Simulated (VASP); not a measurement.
# BiRh (P6_3/mmc) in VASP: single point with r2SCAN

Aim: the single point of BiRh with r2SCAN.

Everything below comes from runs of VASP 6.6.1. Logs are shortened: lines on timing, memory, paths and dates and some standing lists are left out, and cuts for length are marked.

**1. The cell of the first run**

Symmetry: P6_3/mmc, No. 194, hexagonal system. The conventional cell has a = 4.134 Å, b = 4.134 Å, c = 5.687 Å, α = 90.00°, β = 90.00°, γ = 120.00°. Bi (site symmetry -6m2) has 6 Rh at 2.78 Å and 6 Bi at 3.71 Å within 3.8 Å. Rh (site symmetry -3m) has 6 Bi at 2.78 Å and 2 Rh at 2.84 Å within 3.7 Å.

**2. Single point, r2SCAN**

Input file POSCAR:

```
BiRh
1.0
    4.1341687974      0.0000000000      0.0000000000
   -2.0670843987      3.5802952021      0.0000000000
    0.0000000000      0.0000000000      5.6869545600
Bi Rh
2 2
Direct
    0.3333333333      0.6666666667      0.2500000000
    0.6666666667      0.3333333333      0.7500000000
    0.0000000000      0.0000000000      0.5000000000
    0.0000000000      0.0000000000      0.0000000000
```

Input file INCAR.step1:

```
SYSTEM = BiRh
  PREC = Accurate
  ENCUT = 520
  ISMEAR = -1
  SIGMA = 0.08
  LREAL = .False.
  LASPH = .True.
  NELM = 100
  NBANDS = 38
  GGA = PE
  ALGO = Normal
  EDIFF = 1E-4
  LWAVE = .True.
  LCHARG = .False.
```

Input file INCAR.step2:

```
SYSTEM = BiRh
  PREC = Accurate
  ENCUT = 520
  EDIFF = 1E-6
  ISMEAR = -1
  SIGMA = 0.08
  LREAL = .False.
  LASPH = .True.
  NELM = 100
  ALGO = Normal
  ISIF = 2
  LWAVE = .False.
  LCHARG = .False.
  METAGGA = R2SCAN
  LMIXTAU = .True.
  NBANDS = 38
  ISTART = 1
```

Input file KPOINTS:

```
regular mesh
0
Gamma
  11 11 7
  0 0 0
```

Potentials or basis: VASP PAW PBE potentials, release 64 (Bi_d, Rh_pv).

Run with:

```sh
cat potpaw_PBE.64/Bi_d/POTCAR potpaw_PBE.64/Rh_pv/POTCAR > POTCAR
cp INCAR.step1 INCAR
mpirun -np 1 vasp_std > vasp.out
cp INCAR.step2 INCAR
mpirun -np 1 vasp_std > vasp.out
```

OUTCAR:

```text
SYSTEM = BiRh
   PREC = Accurate
   ENCUT = 520
   EDIFF = 1E-6
   ISMEAR = -1
   LREAL = .False.
   LASPH = .True.
   NELM = 100
   ISIF = 2
   METAGGA = R2SCAN
   ISTART = 1

 ion  position               nearest neighbor table
   1  0.333  0.667  0.250-   3 2.78   4 2.78   3 2.78   4 2.78   3 2.78   4 2.78   2 3.71   2 3.71
                             2 3.71   2 3.71   2 3.71   2 3.71
   2  0.667  0.333  0.750-   3 2.78   4 2.78   3 2.78   4 2.78   3 2.78   4 2.78   1 3.71   1 3.71
                             1 3.71   1 3.71   1 3.71   1 3.71
   3  0.000  0.000  0.500-   1 2.78   2 2.78   2 2.78   1 2.78   2 2.78   1 2.78   4 2.84   4 2.84

   4  0.000  0.000  0.000-   1 2.78   2 2.78   2 2.78   1 2.78   2 2.78   1 2.78   3 2.84   3 2.84

  LATTYP: Found a hexagonal cell.
 ALAT       =     4.1341687974
 C/A-ratio  =     1.3755980558

  Lattice vectors:

 A1 = (   4.1341687974,   0.0000000000,   0.0000000000)
 A2 = (  -2.0670843987,   3.5802952021,   0.0000000000)
 A3 = (   0.0000000000,   0.0000000000,   5.6869545600)

Analysis of symmetry for initial positions (statically):
=====================================================================
 Subroutine PRICEL returns:
 Original cell was already a primitive cell.

 Routine SETGRP: Setting up the symmetry group for a
 hexagonal supercell.

 Subroutine GETGRP returns: Found 24 space group operations
 (whereof 12 operations were pure point group operations)
 out of a pool of 24 trial point group operations.

The static configuration has the point symmetry D_3d.
 The point group associated with its full space group is D_6h.

Analysis of symmetry for dynamics (positions and initial velocities):
=====================================================================
 Subroutine PRICEL returns:
 Original cell was already a primitive cell.

 Routine SETGRP: Setting up the symmetry group for a
 hexagonal supercell.

 Subroutine GETGRP returns: Found 24 space group operations
 (whereof 12 operations were pure point group operations)
 out of a pool of 24 trial point group operations.

The dynamic configuration has the point symmetry D_3d.
 The point group associated with its full space group is D_6h.

 Subroutine INISYM returns: Found 24 space group operations
 (whereof 12 operations are pure point group operations),
 and found     1 'primitive' translations

----------------------------------------------------------------------------------------

                                     Primitive cell

  volume of cell :      84.1757

  direct lattice vectors                    reciprocal lattice vectors
     4.134168797  0.000000000  0.000000000     0.241886592  0.139653289  0.000000000
    -2.067084399  3.580295202  0.000000000     0.000000000  0.279306578  0.000000000
     0.000000000  0.000000000  5.686954560     0.000000000  0.000000000  0.175841039

  length of vectors
     4.134168797  4.134168797  5.686954560     0.279306578  0.279306578  0.175841039

  position of ions in fractional coordinates (direct lattice)
     0.333333333  0.666666667  0.250000000
     0.666666667  0.333333333  0.750000000
     0.000000000  0.000000000  0.500000000
     0.000000000  0.000000000  0.000000000

  ion indices of the primitive-cell ions
   primitive index   ion index
                 1           1
                 2           2
                 3           3
                 4           4

----------------------------------------------------------------------------------------

 KPOINTS: regular mesh

Automatic generation of k-mesh.
 Grid dimensions read from file:
 generate k-points for:   11   11    7

 Generating k-lattice:

  Cartesian coordinates                     Fractional coordinates (reciprocal lattice)
     0.021989690  0.012695754  0.000000000     0.090909091 -0.000000000  0.000000000
     0.000000000  0.025391507  0.000000000     0.000000000  0.090909091  0.000000000
     0.000000000  0.000000000  0.025120148     0.000000000  0.000000000  0.142857143

  Length of vectors
     0.025391507  0.025391507  0.025120148

  Shift w.r.t. Gamma in fractional coordinates (k-lattice)
     0.000000000  0.000000000  0.000000000

 Subroutine IBZKPT returns following result:
 ===========================================

 Found     64 irreducible k-points:

 Following reciprocal coordinates:
            Coordinates               Weight
  0.000000  0.000000  0.000000      1.000000
  0.090909 -0.000000  0.000000      6.000000
  0.181818  0.000000  0.000000      6.000000
  0.272727  0.000000  0.000000      6.000000
  0.363636 -0.000000  0.000000      6.000000
  0.454545  0.000000  0.000000      6.000000
[... 16 lines left out ...]
  0.090909  0.090909  0.142857     12.000000
  0.181818  0.090909  0.142857     24.000000
 [... further k-points ...]
   k-points           NKPTS =     64   k-points in BZ     NKDIM =     64   number of bands    NBANDS=     38
   number of dos      NEDOS =    301   number of ions     NIONS =      4
   total plane-waves  NPLWV =  43008
   dimension x,y,z NGX =    32 NGY =   32 NGZ =   42
   dimension x,y,z NGXF=    64 NGYF=   64 NGZF=   84
   ions per type =               2   2
   NGX,Y,Z   is equivalent  to a cutoff of  12.87, 12.87, 12.28 a.u.
   NGXF,Y,Z  is equivalent  to a cutoff of  25.74, 25.74, 24.56 a.u.
 SYSTEM =  BiRh
   PREC   = accura    normal or accurate (medium, high low for compatibility)
   ISTART =      1    job   : 0-new  1-cont  2-samecut
   ICHARG =      0    charge: 1-file 2-atom 10-const
   ISPIN  =      1    spin polarized calculation?
   LNONCOLLINEAR =      F non collinear calculations
   LSORBIT =      F    spin-orbit coupling
   LASPH  =      T    aspherical Exc in radial PAW
   ENCUT  =  520.0 eV  38.22 Ry    6.18 a.u.   7.69  7.69 10.57*2*pi/ulx,y,z
   NELM   =    100;   NELMIN=  2; NELMDL=  0     # of ELM steps
   EDIFF  = 0.1E-05   stopping-criterion for ELM
   LREAL  =      F    real-space projection
   EDIFFG = 0.1E-04   stopping-criterion for IOM
   NSW    =      0    number of steps for IOM
   IBRION =     -1    ionic relax: 0-MD 1-quasi-New 2-CG
   NFREE  =      0    steps in history (QN), initial steepest desc. (CG)
   ISIF   =      2    stress and relaxation
   ISYM   =      2    0-nonsym 1-usesym 2-fastsym
   POTIM  = 0.5000    time-step for ionic-motion
   TEBEG  =    0.0;   TEEND  =   0.0 temperature during run
   PSTRESS=    0.0 pullay stress
   NELECT =      60.0000    total number of electrons
   NUPDOWN=      -1.0000    fix difference up-down
   EMIN   =  10.00;   EMAX   =-10.00  energy-range for DOS
   EFERMI =   0.00;   METHOD = LEGACY
   ISMEAR =    -1;   SIGMA  =   0.08  broadening in eV -4-tet -1-fermi 0-gaus
   EFERMI_NEDOS =   21; number of points for ismear=-14 and -15
   IALGO  =     38    algorithm
   IMIX   =      4    mixing-type and parameters
     AMIX     =   0.40;   BMIX     =  1.00
     AMIX_MAG =   1.60;   BMIX_MAG =  1.00
  volume/ion in A,a.u.               =      21.04       142.01
  Fermi-wavevector in a.u.,A,eV,Ry     =   1.462389  2.763515 29.097178  2.138582
  Thomas-Fermi vector in A             =   2.578608
   LORBIT       =      0    0 simple, 1 ext, 2 COOP (PROOUT), +10 PAW based schemes
   METAGGA = R2SCAN    functional components
   LHFCALC =     F    Hartree Fock is set to
   AEXX    =    0.0000 exact exchange contribution
   IVDW    =     0    specifies the selected vdW correction
   LEPSILON=     F    determine dielectric tensor
   LRPA    =     F    only Hartree local field effects (RPA)
 non-spin polarized calculation
  energy-cutoff  :      520.00
  volume of cell :       84.18
 maximum number of plane-waves:      2308
 NGX is ok and might be reduce to    32
   NGX = 15   NGY = 15   NGZ = 21

 number of electron      59.9999992 magnetization

 Free energy of the ion-electron system (eV)
  ---------------------------------------------------
  ext. energy  EPLUGINS =         0.00000000
  ---------------------------------------------------
  free energy    TOTEN  =      -166.03521546 eV

  energy without entropy =     -165.98766423  energy(sigma->0) =     -166.01143984

 E-fermi :   9.5684     XC(G=0): -12.6356

 val. band max:        9.5192013530   @ k =   0.3636  -0.0000   0.0000
 cond. band min:       9.5713534683   @ k =   0.2727   0.2727   0.0000
 fundamental gap:      0.0521521153
 Fermi energy:         9.5684424841

 k-point     1 :       0.0000    0.0000    0.0000
  band No.  band energies     occupation
      1     -38.0227      2.00000
      2     -37.8224      2.00000
      3     -37.8224      2.00000
      4     -37.7966      2.00000
      5     -37.7966      2.00000
      6     -37.7746      2.00000
[... 30 lines left out ...]
     37      16.6775      0.00000
     38      16.6775      0.00000

 k-point     2 :       0.0909   -0.0000    0.0000
  band No.  band energies     occupation
      1     -38.0226      2.00000
      2     -37.8228      2.00000
      3     -37.8224      2.00000
      4     -37.7969      2.00000
      5     -37.7967      2.00000
      6     -37.7746      2.00000
[... 30 lines left out ...]
     37      16.6401      0.00000
     38      17.1435      0.00000

 k-point     3 :       0.1818    0.0000    0.0000
  band No.  band energies     occupation
      1     -38.0223      2.00000
      2     -37.8239      2.00000
      3     -37.8226      2.00000
      4     -37.7976      2.00000
      5     -37.7970      2.00000
      6     -37.7747      2.00000
[... 30 lines left out ...]
     37      17.3110      0.00000
     38      17.5178      0.00000

 k-point     4 :       0.2727    0.0000    0.0000
  band No.  band energies     occupation
      1     -38.0220      2.00000
      2     -37.8253      2.00000
      3     -37.8228      2.00000
      4     -37.7986      2.00000
      5     -37.7974      2.00000
      6     -37.7747      2.00000
[... 30 lines left out ...]
     37      16.8429      0.00000
     38      17.3776      0.00000
[... 703 lines left out ...]
      4     -37.8013      2.00000
      5     -37.7993      2.00000
      6     -37.7872      2.00000
[... 30 lines left out ...]
     37      17.4972      0.00000
     38      17.8583      0.00000

 k-point    23 :       0.0909    0.0909    0.1429
  band No.  band energies     occupation
      1     -38.0103      2.00000
      2     -37.8222      2.00000
      3     -37.8213      2.00000
      4     -37.7987      2.00000
      5     -37.7982      2.00000
      6     -37.7871      2.00000
[... 30 lines left out ...]
     37      16.9255      0.00000
     38      17.1450      0.00000

 k-point    24 :       0.1818    0.0909    0.1429
  band No.  band energies     occupation
      1     -38.0100      2.00000
      2     -37.8234      2.00000
      3     -37.8216      2.00000
      4     -37.7995      2.00000
      5     -37.7986      2.00000
      6     -37.7871      2.00000
[... 30 lines left out ...]
     37      16.9204      0.00000
     38      17.6491      0.00000

 [... further k-points ...]

------------------------ aborting loop because EDIFF is reached ----------------------------------------

  FORCE on cell =-STRESS in cart. coord.  units (eV):
  Direction    XX          YY          ZZ          XY          YZ          ZX
  --------------------------------------------------------------------------------------
  -------------------------------------------------------------------------------------
  Total        0.1867567      0.1867567      0.2490031      0.0000000      0.0000000      0.0000000
  in kB        3.5546758      3.5546758      4.7394573      0.0000000      0.0000000      0.0000000
  external PRESSURE =       3.9496030 kB  Pullay stress =       0.0000000 kB

 VOLUME and BASIS-vectors are now :
 -----------------------------------------------------------------------------
  energy-cutoff  :      520.00
  volume of cell :       84.18
      direct lattice vectors                 reciprocal lattice vectors
     4.134168797  0.000000000  0.000000000     0.241886592  0.139653289  0.000000000
    -2.067084399  3.580295202  0.000000000     0.000000000  0.279306578  0.000000000
     0.000000000  0.000000000  5.686954560     0.000000000  0.000000000  0.175841039

 POSITION                                       TOTAL-FORCE (eV/Angst)
 -----------------------------------------------------------------------------------
     -0.00000      2.38686      1.42174         0.000000     -0.000000      0.000000
      2.06708      1.19343      4.26522        -0.000000      0.000000      0.000000
      0.00000      0.00000      2.84348         0.000000      0.000000      0.000000
      0.00000      0.00000      0.00000         0.000000      0.000000      0.000000
 -----------------------------------------------------------------------------------
    total drift:                               -0.000000      0.000000      0.000000

  FREE ENERGIE OF THE ION-ELECTRON SYSTEM (eV)
  ---------------------------------------------------
  free  energy   TOTEN  =      -166.0352154568 eV

  energy  without entropy=     -165.9876642315  energy(sigma->0) =     -166.01143984
```

Run time: 19 min. Hardware: 1 thread of AMD EPYC 7R43 (Zen 3), shared host; peak memory 0.29 GiB.

What came out:

| Quantity | Value |
| --- | --- |
| Free energy | -166.0352 eV |
| Pressure | 0.4 GPa |
| Band gap on the k mesh | zero (bands 30 and 31 overlap by 2.62 eV) |

Levels at points of the mesh, in eV from the Fermi level:
| k point | band 26 | band 27 | band 28 | band 29 | band 30 | band 31 | band 32 | band 33 | band 34 | band 35 |
| --- | --- | --- | --- | --- | --- | --- | --- | --- | --- | --- |
| (0.00, 0.00, 0.00) | -2.07 | -1.05 | -1.05 | 1.27 | 1.27 | 1.38 | 3.36 | 3.72 | 4.57 | 4.57 |

Caveat: the PAW data sets were made with another functional, which shifts forces and pressure a little; spin-orbit coupling is left out, which moves the levels of the heavy elements.
